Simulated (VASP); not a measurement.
# GaPPt5 (P4/mmm) in VASP: further runs

Runs on GaPPt5. Level: PBEsol. Tasks: single point.

Everything below comes from runs of VASP 6.6.1. Logs are shortened: lines on timing, memory, paths and dates and some standing lists are left out, and cuts for length are marked.

## 1. The cell of the first run

Symmetry: P4/mmm, No. 123, tetragonal system. Conventional cell: a = 3.740 Å, b = 3.740 Å, c = 6.549 Å, α = 90.00°, β = 90.00°, γ = 90.00°. Ga (site symmetry 4/mmm) has 12 Pt at 2.64 to 2.66 Å within 3.5 Å. P (site symmetry 4/mmm) has 8 Pt at 2.32 Å within 3.1 Å. Within 3.1 Å of Pt (site symmetry 2mm) lie 2 P at 2.32 Å and 7 Pt at 2.64 to 2.75 Å and 2 Ga at 2.66 Å. Pt (site symmetry 4/mmm) has 4 Ga at 2.64 Å and 8 Pt at 2.66 Å and 2 P at 3.27 Å within 3.5 Å.

## 2. Single point, PBEsol (13.08 Å³/atom)

File INCAR:

```
PREC = Accurate
ENCUT = 520
EDIFF = 1E-6
ISMEAR = 0
SIGMA = 0.1
LREAL = F
LASPH = T
NELM = 80
ALGO = Normal
ISIF = 2
LWAVE = F
LCHARG = F
GGA = PS
NBANDS = 43
```

File KPOINTS:

```
Automatic mesh
0
Gamma
  10 10 6
```

File POSCAR:

```
GaPPt5
1.0
    3.7398220414      0.0000000000      0.0000000000
    0.0000000000      3.7398220414      0.0000000000
    0.0000000000      0.0000000000      6.5488836741
Ga P Pt
1 1 5
Direct
    0.5000000000      0.5000000000      0.0000000000
    0.0000000000      0.0000000000      0.5000000000
    0.0000000000      0.5000000000      0.2898884731
    0.0000000000      0.5000000000      0.7101115269
    0.5000000000      0.0000000000      0.2898884731
    0.5000000000      0.0000000000      0.7101115269
    0.0000000000      0.0000000000      0.0000000000
```

Potentials or basis: VASP PAW PBE potentials, release 64 (Ga_d, P, Pt).

Started as:

```console
$ cat potpaw_PBE.64/Ga_d/POTCAR potpaw_PBE.64/P/POTCAR potpaw_PBE.64/Pt/POTCAR > POTCAR
$ mpirun -np 1 vasp_std > vasp.out
```

OUTCAR:

```text
PREC = Accurate
   ENCUT = 520
   EDIFF = 1E-6
   ISMEAR = 0
   LREAL = F
   LASPH = T
   NELM = 80
   ISIF = 2
   GGA = PS

 ion  position               nearest neighbor table
   1  0.500  0.500  0.000-   7 2.64   7 2.64   7 2.64   7 2.64   3 2.66   5 2.66   6 2.66   4 2.66
                             3 2.66   4 2.66   5 2.66   6 2.66
   2  0.000  0.000  0.500-   3 2.32   4 2.32   5 2.32   6 2.32   3 2.32   4 2.32   5 2.32   6 2.32

   3  0.000  0.500  0.290-   2 2.32   2 2.32   5 2.64   5 2.64   5 2.64   5 2.64   7 2.66   1 2.66
                             1 2.66   7 2.66   4 2.75
   4  0.000  0.500  0.710-   2 2.32   2 2.32   6 2.64   6 2.64   6 2.64   6 2.64   7 2.66   1 2.66
                             1 2.66   7 2.66   3 2.75
   5  0.500  0.000  0.290-   2 2.32   2 2.32   3 2.64   3 2.64   3 2.64   3 2.64   7 2.66   1 2.66
                             7 2.66   1 2.66   6 2.75
   6  0.500  0.000  0.710-   2 2.32   2 2.32   4 2.64   4 2.64   4 2.64   4 2.64   7 2.66   1 2.66
                             7 2.66   1 2.66   5 2.75
   7  0.000  0.000  0.000-   1 2.64   1 2.64   1 2.64   1 2.64   6 2.66   3 2.66   3 2.66   4 2.66
                             4 2.66   5 2.66   6 2.66   5 2.66

  LATTYP: Found a simple tetragonal cell.
 ALAT       =     3.7398220414
 C/A-ratio  =     1.7511217383

  Lattice vectors:

 A1 = (   3.7398220414,   0.0000000000,   0.0000000000)
 A2 = (   0.0000000000,   3.7398220414,   0.0000000000)
 A3 = (   0.0000000000,   0.0000000000,   6.5488836741)

Analysis of symmetry for initial positions (statically):
=====================================================================
 Subroutine PRICEL returns:
 Original cell was already a primitive cell.

 Routine SETGRP: Setting up the symmetry group for a
 simple tetragonal supercell.

 Subroutine GETGRP returns: Found 16 space group operations
 (whereof 16 operations were pure point group operations)
 out of a pool of 16 trial point group operations.

The static configuration has the point symmetry D_4h.

Analysis of symmetry for dynamics (positions and initial velocities):
=====================================================================
 Subroutine PRICEL returns:
 Original cell was already a primitive cell.

 Routine SETGRP: Setting up the symmetry group for a
 simple tetragonal supercell.

 Subroutine GETGRP returns: Found 16 space group operations
 (whereof 16 operations were pure point group operations)
 out of a pool of 16 trial point group operations.

The dynamic configuration has the point symmetry D_4h.

 Subroutine INISYM returns: Found 16 space group operations
 (whereof 16 operations are pure point group operations),
 and found     1 'primitive' translations

----------------------------------------------------------------------------------------

                                     Primitive cell

  volume of cell :      91.5944

  direct lattice vectors                    reciprocal lattice vectors
     3.739822041  0.000000000  0.000000000     0.267392402  0.000000000  0.000000000
     0.000000000  3.739822041  0.000000000     0.000000000  0.267392402  0.000000000
     0.000000000  0.000000000  6.548883674     0.000000000  0.000000000  0.152697780

  length of vectors
     3.739822041  3.739822041  6.548883674     0.267392402  0.267392402  0.152697780

  position of ions in fractional coordinates (direct lattice)
     0.500000000  0.500000000  0.000000000
     0.000000000  0.000000000  0.500000000
     0.000000000  0.500000000  0.289888473
     0.000000000  0.500000000  0.710111527
     0.500000000  0.000000000  0.289888473
     0.500000000  0.000000000  0.710111527
     0.000000000  0.000000000  0.000000000

  ion indices of the primitive-cell ions
   primitive index   ion index
                 1           1
                 2           2
                 3           3
                 4           4
                 5           5
                 6           6
                 7           7

----------------------------------------------------------------------------------------

 KPOINTS: Automatic mesh

Automatic generation of k-mesh.
 Grid dimensions read from file:
 generate k-points for:   10   10    6

 Generating k-lattice:

  Cartesian coordinates                     Fractional coordinates (reciprocal lattice)
     0.026739240  0.000000000  0.000000000     0.100000000  0.000000000  0.000000000
     0.000000000  0.026739240  0.000000000     0.000000000  0.100000000  0.000000000
     0.000000000  0.000000000  0.025449630     0.000000000  0.000000000  0.166666667

  Length of vectors
     0.026739240  0.026739240  0.025449630

  Shift w.r.t. Gamma in fractional coordinates (k-lattice)
     0.000000000  0.000000000  0.000000000

 Subroutine IBZKPT returns following result:
 ===========================================

 Found     84 irreducible k-points:

 Following reciprocal coordinates:
            Coordinates               Weight
  0.000000  0.000000  0.000000      1.000000
  0.100000  0.000000  0.000000      4.000000
  0.200000  0.000000  0.000000      4.000000
  0.300000  0.000000  0.000000      4.000000
  0.400000  0.000000  0.000000      4.000000
  0.500000  0.000000  0.000000      2.000000
[... 16 lines left out ...]
  0.100000  0.000000  0.166667      8.000000
  0.200000  0.000000  0.166667      8.000000
 [... further k-points ...]
   k-points           NKPTS =     84   k-points in BZ     NKDIM =     84   number of bands    NBANDS=     43
   number of dos      NEDOS =    301   number of ions     NIONS =      7
   total plane-waves  NPLWV =  39200
   dimension x,y,z NGX =    28 NGY =   28 NGZ =   50
   dimension x,y,z NGXF=    56 NGYF=   56 NGZF=  100
   ions per type =               1   1   5
   NGX,Y,Z   is equivalent  to a cutoff of  12.45, 12.45, 12.69 a.u.
   NGXF,Y,Z  is equivalent  to a cutoff of  24.89, 24.89, 25.39 a.u.
 SYSTEM =  unknown system
   PREC   = accura    normal or accurate (medium, high low for compatibility)
   ISTART =      0    job   : 0-new  1-cont  2-samecut
   ICHARG =      2    charge: 1-file 2-atom 10-const
   ISPIN  =      1    spin polarized calculation?
   LNONCOLLINEAR =      F non collinear calculations
   LSORBIT =      F    spin-orbit coupling
   LASPH  =      T    aspherical Exc in radial PAW
   ENCUT  =  520.0 eV  38.22 Ry    6.18 a.u.   6.95  6.95 12.18*2*pi/ulx,y,z
   NELM   =     80;   NELMIN=  2; NELMDL= -5     # of ELM steps
   EDIFF  = 0.1E-05   stopping-criterion for ELM
   LREAL  =      F    real-space projection
   EDIFFG = 0.1E-04   stopping-criterion for IOM
   NSW    =      0    number of steps for IOM
   IBRION =     -1    ionic relax: 0-MD 1-quasi-New 2-CG
   NFREE  =      0    steps in history (QN), initial steepest desc. (CG)
   ISIF   =      2    stress and relaxation
   ISYM   =      2    0-nonsym 1-usesym 2-fastsym
   POTIM  = 0.5000    time-step for ionic-motion
   TEBEG  =    0.0;   TEEND  =   0.0 temperature during run
   PSTRESS=    0.0 pullay stress
   NELECT =      68.0000    total number of electrons
   NUPDOWN=      -1.0000    fix difference up-down
   EMIN   =  10.00;   EMAX   =-10.00  energy-range for DOS
   EFERMI =   0.00;   METHOD = LEGACY
   ISMEAR =     0;   SIGMA  =   0.10  broadening in eV -4-tet -1-fermi 0-gaus
   EFERMI_NEDOS =   21; number of points for ismear=-14 and -15
   IALGO  =     38    algorithm
   IMIX   =      4    mixing-type and parameters
     AMIX     =   0.40;   BMIX     =  1.00
     AMIX_MAG =   1.60;   BMIX_MAG =  1.00
  volume/ion in A,a.u.               =      13.08        88.30
  Fermi-wavevector in a.u.,A,eV,Ry     =   1.482364  2.801261 29.897468  2.197402
  Thomas-Fermi vector in A             =   2.596159
   LORBIT       =      0    0 simple, 1 ext, 2 COOP (PROOUT), +10 PAW based schemes
   GGA     = PS    functional components
   LHFCALC =     F    Hartree Fock is set to
   AEXX    =    0.0000 exact exchange contribution
   IVDW    =     0    specifies the selected vdW correction
   LEPSILON=     F    determine dielectric tensor
   LRPA    =     F    only Hartree local field effects (RPA)
 non-spin polarized calculation
 Gauss-broadening in eV      SIGMA  =   0.10
  energy-cutoff  :      520.00
  volume of cell :       91.59
 maximum number of plane-waves:      2492
 NGX is ok and might be reduce to    28
   NGX = 13   NGY = 13   NGZ = 25

 number of electron      68.0000001 magnetization

 Free energy of the ion-electron system (eV)
  ---------------------------------------------------
  ext. energy  EPLUGINS =         0.00000000
  ---------------------------------------------------
  free energy    TOTEN  =       -45.82449087 eV

  energy without entropy =      -45.81996658  energy(sigma->0) =      -45.82222873

 E-fermi :  13.2748     XC(G=0): -13.8489

 val. band max:       13.2568620901   @ k =   0.1000   0.0000   0.0000
 cond. band min:      13.2809496875   @ k =   0.5000   0.3000   0.1667
 fundamental gap:      0.0240875974
 Fermi energy:        13.2748215828

 k-point     1 :       0.0000    0.0000    0.0000
  band No.  band energies     occupation
      1      -2.3095      2.00000
      2      -2.2949      2.00000
      3      -2.2817      2.00000
      4      -2.2662      2.00000
      5      -2.2662      2.00000
      6      -2.2070      2.00000
[... 35 lines left out ...]
     42      18.8501      0.00000
     43      19.0435      0.00000

 k-point     2 :       0.1000    0.0000    0.0000
  band No.  band energies     occupation
      1      -2.3029      2.00000
      2      -2.2903      2.00000
      3      -2.2758      2.00000
      4      -2.2668      2.00000
      5      -2.2655      2.00000
      6      -2.1205      2.00000
[... 35 lines left out ...]
     42      19.3078      0.00000
     43      19.4275      0.00000

 k-point     3 :       0.2000    0.0000    0.0000
  band No.  band energies     occupation
      1      -2.2878      2.00000
      2      -2.2780      2.00000
      3      -2.2682      2.00000
      4      -2.2637      2.00000
      5      -2.2593      2.00000
      6      -1.8826      2.00000
[... 919 lines left out ...]
      6      -2.0721      2.00000
[... 35 lines left out ...]
     42      19.0542      0.00000
     43      19.5088      0.00000

 k-point    24 :       0.2000    0.0000    0.1667
  band No.  band energies     occupation
      1      -2.2870      2.00000
      2      -2.2780      2.00000
      3      -2.2699      2.00000
      4      -2.2640      2.00000
      5      -2.2591      2.00000
      6      -1.8426      2.00000
[... 35 lines left out ...]
     42      19.7163      0.00000
     43      20.3577      0.00000

 [... further k-points ...]

------------------------ aborting loop because EDIFF is reached ----------------------------------------

  FORCE on cell =-STRESS in cart. coord.  units (eV):
  Direction    XX          YY          ZZ          XY          YZ          ZX
  --------------------------------------------------------------------------------------
  -------------------------------------------------------------------------------------
  Total       25.0794721     25.0794721     25.0039499      0.0000000     -0.0000000      0.0000000
  in kB      438.6921093    438.6921093    437.3710692      0.0000000     -0.0000000      0.0000000
  external PRESSURE =     438.2517626 kB  Pullay stress =       0.0000000 kB

 VOLUME and BASIS-vectors are now :
 -----------------------------------------------------------------------------
  energy-cutoff  :      520.00
  volume of cell :       91.59
      direct lattice vectors                 reciprocal lattice vectors
     3.739822041  0.000000000  0.000000000     0.267392402  0.000000000  0.000000000
     0.000000000  3.739822041  0.000000000     0.000000000  0.267392402  0.000000000
     0.000000000  0.000000000  6.548883674     0.000000000  0.000000000  0.152697780

 POSITION                                       TOTAL-FORCE (eV/Angst)
 -----------------------------------------------------------------------------------
      1.86991      1.86991      0.00000        -0.000000      0.000000      0.000000
      0.00000      0.00000      3.27444        -0.000000      0.000000      0.000000
      0.00000      1.86991      1.89845         0.000000     -0.000000     -0.036897
      0.00000      1.86991      4.65044        -0.000000     -0.000000      0.036897
      1.86991      0.00000      1.89845         0.000000     -0.000000     -0.036897
      1.86991      0.00000      4.65044        -0.000000      0.000000      0.036897
      0.00000      0.00000      0.00000        -0.000000      0.000000      0.000000
 -----------------------------------------------------------------------------------
    total drift:                                0.000000      0.000000      0.000000

  FREE ENERGIE OF THE ION-ELECTRON SYSTEM (eV)
  ---------------------------------------------------
  free  energy   TOTEN  =       -45.8244908710 eV

  energy  without entropy=      -45.8199665803  energy(sigma->0) =      -45.82222873
```

Wall time 6.5 min (1 thread of AMD EPYC 7R43 (Zen 3), shared host); peak memory 0.36 GiB.

What came out:

```yaml
Free_energy: -45.8245 eV
Pressure: 43.8 GPa
Largest_force: 0.037 eV/Å
Band_gap_on_the_k_mesh: zero (bands 34 and 35 overlap by 1.32 eV)
```

Forces in eV/Å, atoms in the order of the input:
```
Ga   0.000  0.000  0.000
P    0.000  0.000  0.000
Pt   0.000  0.000 -0.037
Pt   0.000  0.000  0.037
Pt   0.000  0.000 -0.037
Pt   0.000  0.000  0.037
Pt   0.000  0.000  0.000
```

Stress tensor (GPa, compression positive):
```
43.87  0.00  0.00
 0.00 43.87  0.00
 0.00  0.00 43.74
```

Caveat: the cell stands under pressure; the PAW data sets were made with another functional, which shifts forces and pressure a little; spin-orbit coupling is left out, which moves the levels of the heavy elements.

[end of part 1 of 3]

The gap in the log of VASP goes by the Fermi energy; the results here count the filled bands.